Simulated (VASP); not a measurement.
# BeCo (Pm-3m) in VASP: a series of runs, part 2 of 2

VASP 6.6.1. Earlier steps stand in the parts before.

### 3 Single point, PBEsol, collinear spin, typed start

This run uses another cell than the first one, of 6.90 Å³/atom, 0.678 times its volume.

Input file INCAR:

```
SYSTEM = BeCo
PREC = Accurate ; ENCUT = 520
EDIFF = 1E-6 ; ISMEAR = -1
SIGMA = 0.05 ; LREAL = .FALSE.
LASPH = .TRUE. ; NELM = 150
ALGO = Normal ; ISIF = 2
LWAVE = .FALSE. ; LCHARG = .TRUE.
ISPIN = 2 ; MAGMOM = 0 2
LORBIT = 11 ; LMAXMIX = 4
GGA = PS ; LELF = .TRUE.
LVHAR = .TRUE. ; NBANDS = 16
```

Input file KPOINTS:

```
regular mesh
0
G
  10 10 10
  0 0 0
```

Input file POSCAR:

```
BeCo
1.0
    2.3988657600      0.0000000000      0.0000000000
    0.0000000000      2.3988657600      0.0000000000
    0.0000000000      0.0000000000      2.3988657600
Be Co
1 1
Direct
    0.0000000000      0.0000000000      0.0000000000
    0.5000000000      0.5000000000      0.5000000000
```

Potentials or basis: VASP PAW PBE potentials, release 64 (Be, Co).

The run is started by

```bash
> cat potpaw_PBE.64/Be/POTCAR potpaw_PBE.64/Co/POTCAR > POTCAR
> mpirun -np 1 vasp_std > vasp.out
```

Run time: 27 s. Hardware: 1 thread of Intel Xeon Platinum 8488C (Sapphire Rapids), shared host; peak memory 0.13 GiB.

Results (log left out):

* Free energy: -11.8639 eV
* Pressure: 65.5 GPa
* Band gap on the k mesh: none (metal or under the smearing width)
* Net moment: 0.00 μB per cell
* Valence electrons inside the program's atomic spheres: Be 1.55; Co 9.04

Levels at points of the mesh, in eV from the Fermi level:
Spin up:
```csv
k point,band 4,band 5,band 6,band 7,band 8,band 9
"(0.00, 0.00, 0.00)",0.04,0.04,0.04,8.92,8.92,8.92
"(0.50, 0.00, 0.00)",-1.70,-1.70,0.18,2.02,14.84,14.84
"(0.50, 0.50, 0.00)",-1.72,-1.04,-1.04,0.95,8.58,9.49
"(0.50, 0.50, 0.50)",1.02,1.02,8.01,8.01,8.01,8.96
```
Spin down:
```csv
k point,band 3,band 4,band 5,band 6,band 7,band 8,band 9,band 10
"(0.00, 0.00, 0.00)",-3.75,0.04,0.04,0.04,8.92,8.92,8.92,17.70
"(0.50, 0.00, 0.00)",-3.05,-1.70,-1.70,0.18,2.02,14.84,14.84,16.85
"(0.50, 0.50, 0.00)",-1.72,-1.72,-1.04,-1.04,0.95,8.58,9.50,14.46
"(0.50, 0.50, 0.50)",-5.26,1.02,1.02,8.02,8.02,8.02,8.97,8.97
```

Caveat: the starting moments collapsed, and a magnetic state may lie lower; the pressure on the cell as given is tens of GPa; the PAW data sets were made with another functional, which shifts forces and pressure a little.

### 4 Single point, PBEsol, collinear spin, typed start

This run uses another cell than the first one, of 6.90 Å³/atom, 0.678 times its volume.

Input file INCAR:

```
PREC = Accurate
ENCUT = 520
EDIFF = 1E-7
ISMEAR = -1
SIGMA = 0.05
LREAL = F
LASPH = T
NELM = 150
ALGO = Normal
ISIF = 2
LWAVE = F
LCHARG = F
ISPIN = 2
MAGMOM = 0 0.6
LORBIT = 11
LMAXMIX = 4
GGA = PS
NBANDS = 16
```

Input file KPOINTS:

```
regular mesh
0
Gamma
  10 10 10
```

POSCAR is that of step 3.

Potentials or basis: VASP PAW PBE potentials, release 64 (Be, Co).

The run is started by

```bash
> cat potpaw_PBE.64/Be/POTCAR potpaw_PBE.64/Co/POTCAR > POTCAR
> mpirun -np 1 vasp_std > vasp.out
```

OUTCAR:

```text
PREC = Accurate
   ENCUT = 520
   EDIFF = 1E-7
   ISMEAR = -1
   LREAL = F
   LASPH = T
   NELM = 150
   ISIF = 2
   ISPIN = 2
   LORBIT = 11
   GGA = PS

 ion  position               nearest neighbor table
   1  0.000  0.000  0.000-   2 2.08   2 2.08   2 2.08   2 2.08   2 2.08   2 2.08   2 2.08   2 2.08

   2  0.500  0.500  0.500-   1 2.08   1 2.08   1 2.08   1 2.08   1 2.08   1 2.08   1 2.08   1 2.08

  LATTYP: Found a simple cubic cell.
 ALAT       =     2.3988657600

  Lattice vectors:

 A1 = (   2.3988657600,   0.0000000000,   0.0000000000)
 A2 = (   0.0000000000,   2.3988657600,   0.0000000000)
 A3 = (   0.0000000000,   0.0000000000,   2.3988657600)

Analysis of symmetry for initial positions (statically):
=====================================================================
 Subroutine PRICEL returns:
 Original cell was already a primitive cell.

 Routine SETGRP: Setting up the symmetry group for a
 simple cubic supercell.

 Subroutine GETGRP returns: Found 48 space group operations
[... 650 lines left out ...]

 k-point     1 :       0.0000    0.0000    0.0000
  band No.  band energies     occupation
      1       1.0847      1.00000
      2       8.2221      1.00000
      3       8.2221      1.00000
      4      12.0070      0.32483
      5      12.0070      0.32482
      6      12.0070      0.32482
[... 435 lines left out ...]
      5      10.7861      1.00000
      6      11.7883      0.97448
[... 8 lines left out ...]
     15      42.7746      0.00000
     16      43.3210      0.00000

 [... further k-points ...]
[... 5 lines left out ...]
  --------------------------------------------------------------------------------------
  -------------------------------------------------------------------------------------
  Total        5.6399576      5.6399576      5.6399576      0.0000000      0.0000000      0.0000000
  in kB      654.5888231    654.5888231    654.5888231      0.0000000      0.0000000      0.0000000
  external PRESSURE =     654.5888231 kB  Pullay stress =       0.0000000 kB

 VOLUME and BASIS-vectors are now :
 -----------------------------------------------------------------------------
  energy-cutoff  :      520.00
  volume of cell :       13.80
      direct lattice vectors                 reciprocal lattice vectors
     2.398865760  0.000000000  0.000000000     0.416863676  0.000000000  0.000000000
     0.000000000  2.398865760  0.000000000     0.000000000  0.416863676  0.000000000
     0.000000000  0.000000000  2.398865760     0.000000000  0.000000000  0.416863676

 POSITION                                       TOTAL-FORCE (eV/Angst)
 -----------------------------------------------------------------------------------
      0.00000      0.00000      0.00000         0.000000      0.000000      0.000000
      1.19943      1.19943      1.19943         0.000000      0.000000      0.000000
 -----------------------------------------------------------------------------------
    total drift:                                0.000000     -0.000000      0.000000

  FREE ENERGIE OF THE ION-ELECTRON SYSTEM (eV)
  ---------------------------------------------------
  free  energy   TOTEN  =       -11.8638805448 eV

  energy  without entropy=      -11.8495243491  energy(sigma->0) =      -11.85670245

 total charge

# of ion       s       p       d       tot
------------------------------------------
    1        0.551   0.996   0.000   1.547
    2        0.595   0.807   7.643   9.044
--------------------------------------------------
tot          1.146   1.803   7.643  10.591

 magnetization (x)

# of ion       s       p       d       tot
------------------------------------------
    1        0.000   0.000   0.000   0.000
    2       -0.000  -0.000  -0.001  -0.002
--------------------------------------------------
tot          0.000   0.000  -0.001  -0.001
```

Wall time 26 s (1 thread of Intel Xeon Platinum 8488C (Sapphire Rapids), shared host); peak memory 0.14 GiB.

Results:

- Free energy: -11.8639 eV
- Pressure: 65.5 GPa
- Band gap on the k mesh: none (metal or under the smearing width)
- Net moment: 0.00 μB per cell
- Valence electrons inside the program's atomic spheres: Be 1.55; Co 9.04

Caveat: the pressure on the cell as given is tens of GPa; the PAW data sets were made with another functional, which shifts forces and pressure a little.

### 5 Single point, PBEsol, collinear spin, typed start

Input file INCAR:

```
  PREC = Accurate
  ENCUT = 520
  EDIFF = 1E-6
  ISMEAR = -1
  SIGMA = 0.05
  LREAL = False
  LASPH = True
  NELM = 150
  ALGO = Normal
  ISIF = 2
  LWAVE = False
  LCHARG = False
  ISPIN = 2
  MAGMOM = 0 0.6
  LORBIT = 11
  LMAXMIX = 4
  GGA = PS
  NBANDS = 16
```

KPOINTS is that of step 4.

Input file POSCAR:

```
BeCo
1.0
    2.7302789800      0.0000000000      0.0000000000
    0.0000000000      2.7302789800      0.0000000000
    0.0000000000      0.0000000000      2.7302789800
Be Co
1 1
Direct
    0.0000000000      0.0000000000      0.0000000000
    0.5000000000      0.5000000000      0.5000000000
```

The run is started by

```bash
> cat potpaw_PBE.64/Be/POTCAR potpaw_PBE.64/Co/POTCAR > POTCAR
> mpirun -np 1 vasp_std > vasp.out
```

It took 20 s on 1 thread of Intel Xeon Platinum 8488C (Sapphire Rapids), shared host; peak memory 0.15 GiB.

Results (log left out):

| Item | Value |
| --- | --- |
| Free energy | -12.0578 eV |
| Pressure | -26.5 GPa |
| Band gap on the k mesh | none (metal or under the smearing width) |
| Net moment | 0.56 μB per cell |
| Site moments | Be -0.03; Co +0.61 μB |
| Valence electrons inside the program's atomic spheres | Be 1.01; Co 8.22 |

Levels at points of the mesh, in eV from the Fermi level:
Spin up:
| k point | band 2 | band 3 | band 4 | band 5 | band 6 | band 7 | band 8 | band 9 | band 10 | band 11 |
| --- | --- | --- | --- | --- | --- | --- | --- | --- | --- | --- |
| (0.00, 0.00, 0.00) | -2.46 | -2.46 | -0.44 | -0.44 | -0.44 | 6.97 | 6.97 | 6.97 | 13.85 | 13.85 |
| (0.50, 0.00, 0.00) | -3.91 | -2.09 | -1.37 | -1.37 | -0.37 | 0.76 | 11.15 | 11.15 | 14.54 | 15.92 |
| (0.50, 0.50, 0.00) | -2.20 | -1.10 | -1.10 | -1.02 | -1.02 | 0.11 | 5.15 | 5.79 | 11.40 | 18.15 |
| (0.50, 0.50, 0.50) | -3.41 | -3.41 | 0.15 | 0.15 | 5.96 | 5.96 | 5.96 | 6.28 | 6.28 | 6.28 |
Spin down:
| k point | band 1 | band 2 | band 3 | band 4 | band 5 | band 6 | band 7 | band 8 | band 9 | band 10 |
| --- | --- | --- | --- | --- | --- | --- | --- | --- | --- | --- |
| (0.00, 0.00, 0.00) | -8.82 | -2.00 | -2.00 | 0.22 | 0.22 | 0.22 | 6.93 | 6.93 | 6.93 | 13.93 |
| (0.50, 0.00, 0.00) | -5.29 | -3.95 | -1.59 | -0.80 | -0.80 | 0.30 | 1.29 | 11.16 | 11.16 | 14.46 |
| (0.50, 0.50, 0.00) | -3.47 | -1.77 | -1.13 | -1.13 | -0.40 | -0.40 | 0.71 | 5.41 | 6.07 | 11.30 |
| (0.50, 0.50, 0.50) | -3.06 | -3.06 | -3.06 | 0.75 | 0.75 | 6.01 | 6.01 | 6.01 | 6.52 | 6.52 |

Caveat: so large a pressure means that the cell lies far from this level's equilibrium, or that cutoff or potentials fall short; the potentials were made for another functional, which shifts forces and pressure.

### 6 Summary

```tsv
spin	cell	gap on the mesh (eV)	pressure (GPa)	moment (μB)
off	Pm-3m, 10.18 Å³/atom	none	-27.2	-
collinear, typed start	Pm-3m, 6.9 Å³/atom	none	65.5	0.00
collinear, typed start	Pm-3m, 10.18 Å³/atom	none	-26.5	0.56
```

Alike in all rows: task single point; level PBEsol; potentials or basis VASP PAW PBE potentials, release 64 (Be, Co); k mesh 10 × 10 × 10; cutoff (eV) 520; smearing fermi-dirac 0.05 eV.

Every run on the cell as given and a fine mesh finds a metal.

Caveats: so large a pressure means that the cell lies far from this level's equilibrium, or that cutoff or potentials fall short (some runs); the potentials were made for another functional, which shifts forces and pressure (some runs); the pressure on the cell as given is tens of GPa (some runs); the PAW data sets were made with another functional, which shifts forces and pressure a little (some runs).

Total energies depend on the potentials used, so only differences within one code and one set of settings carry meaning.
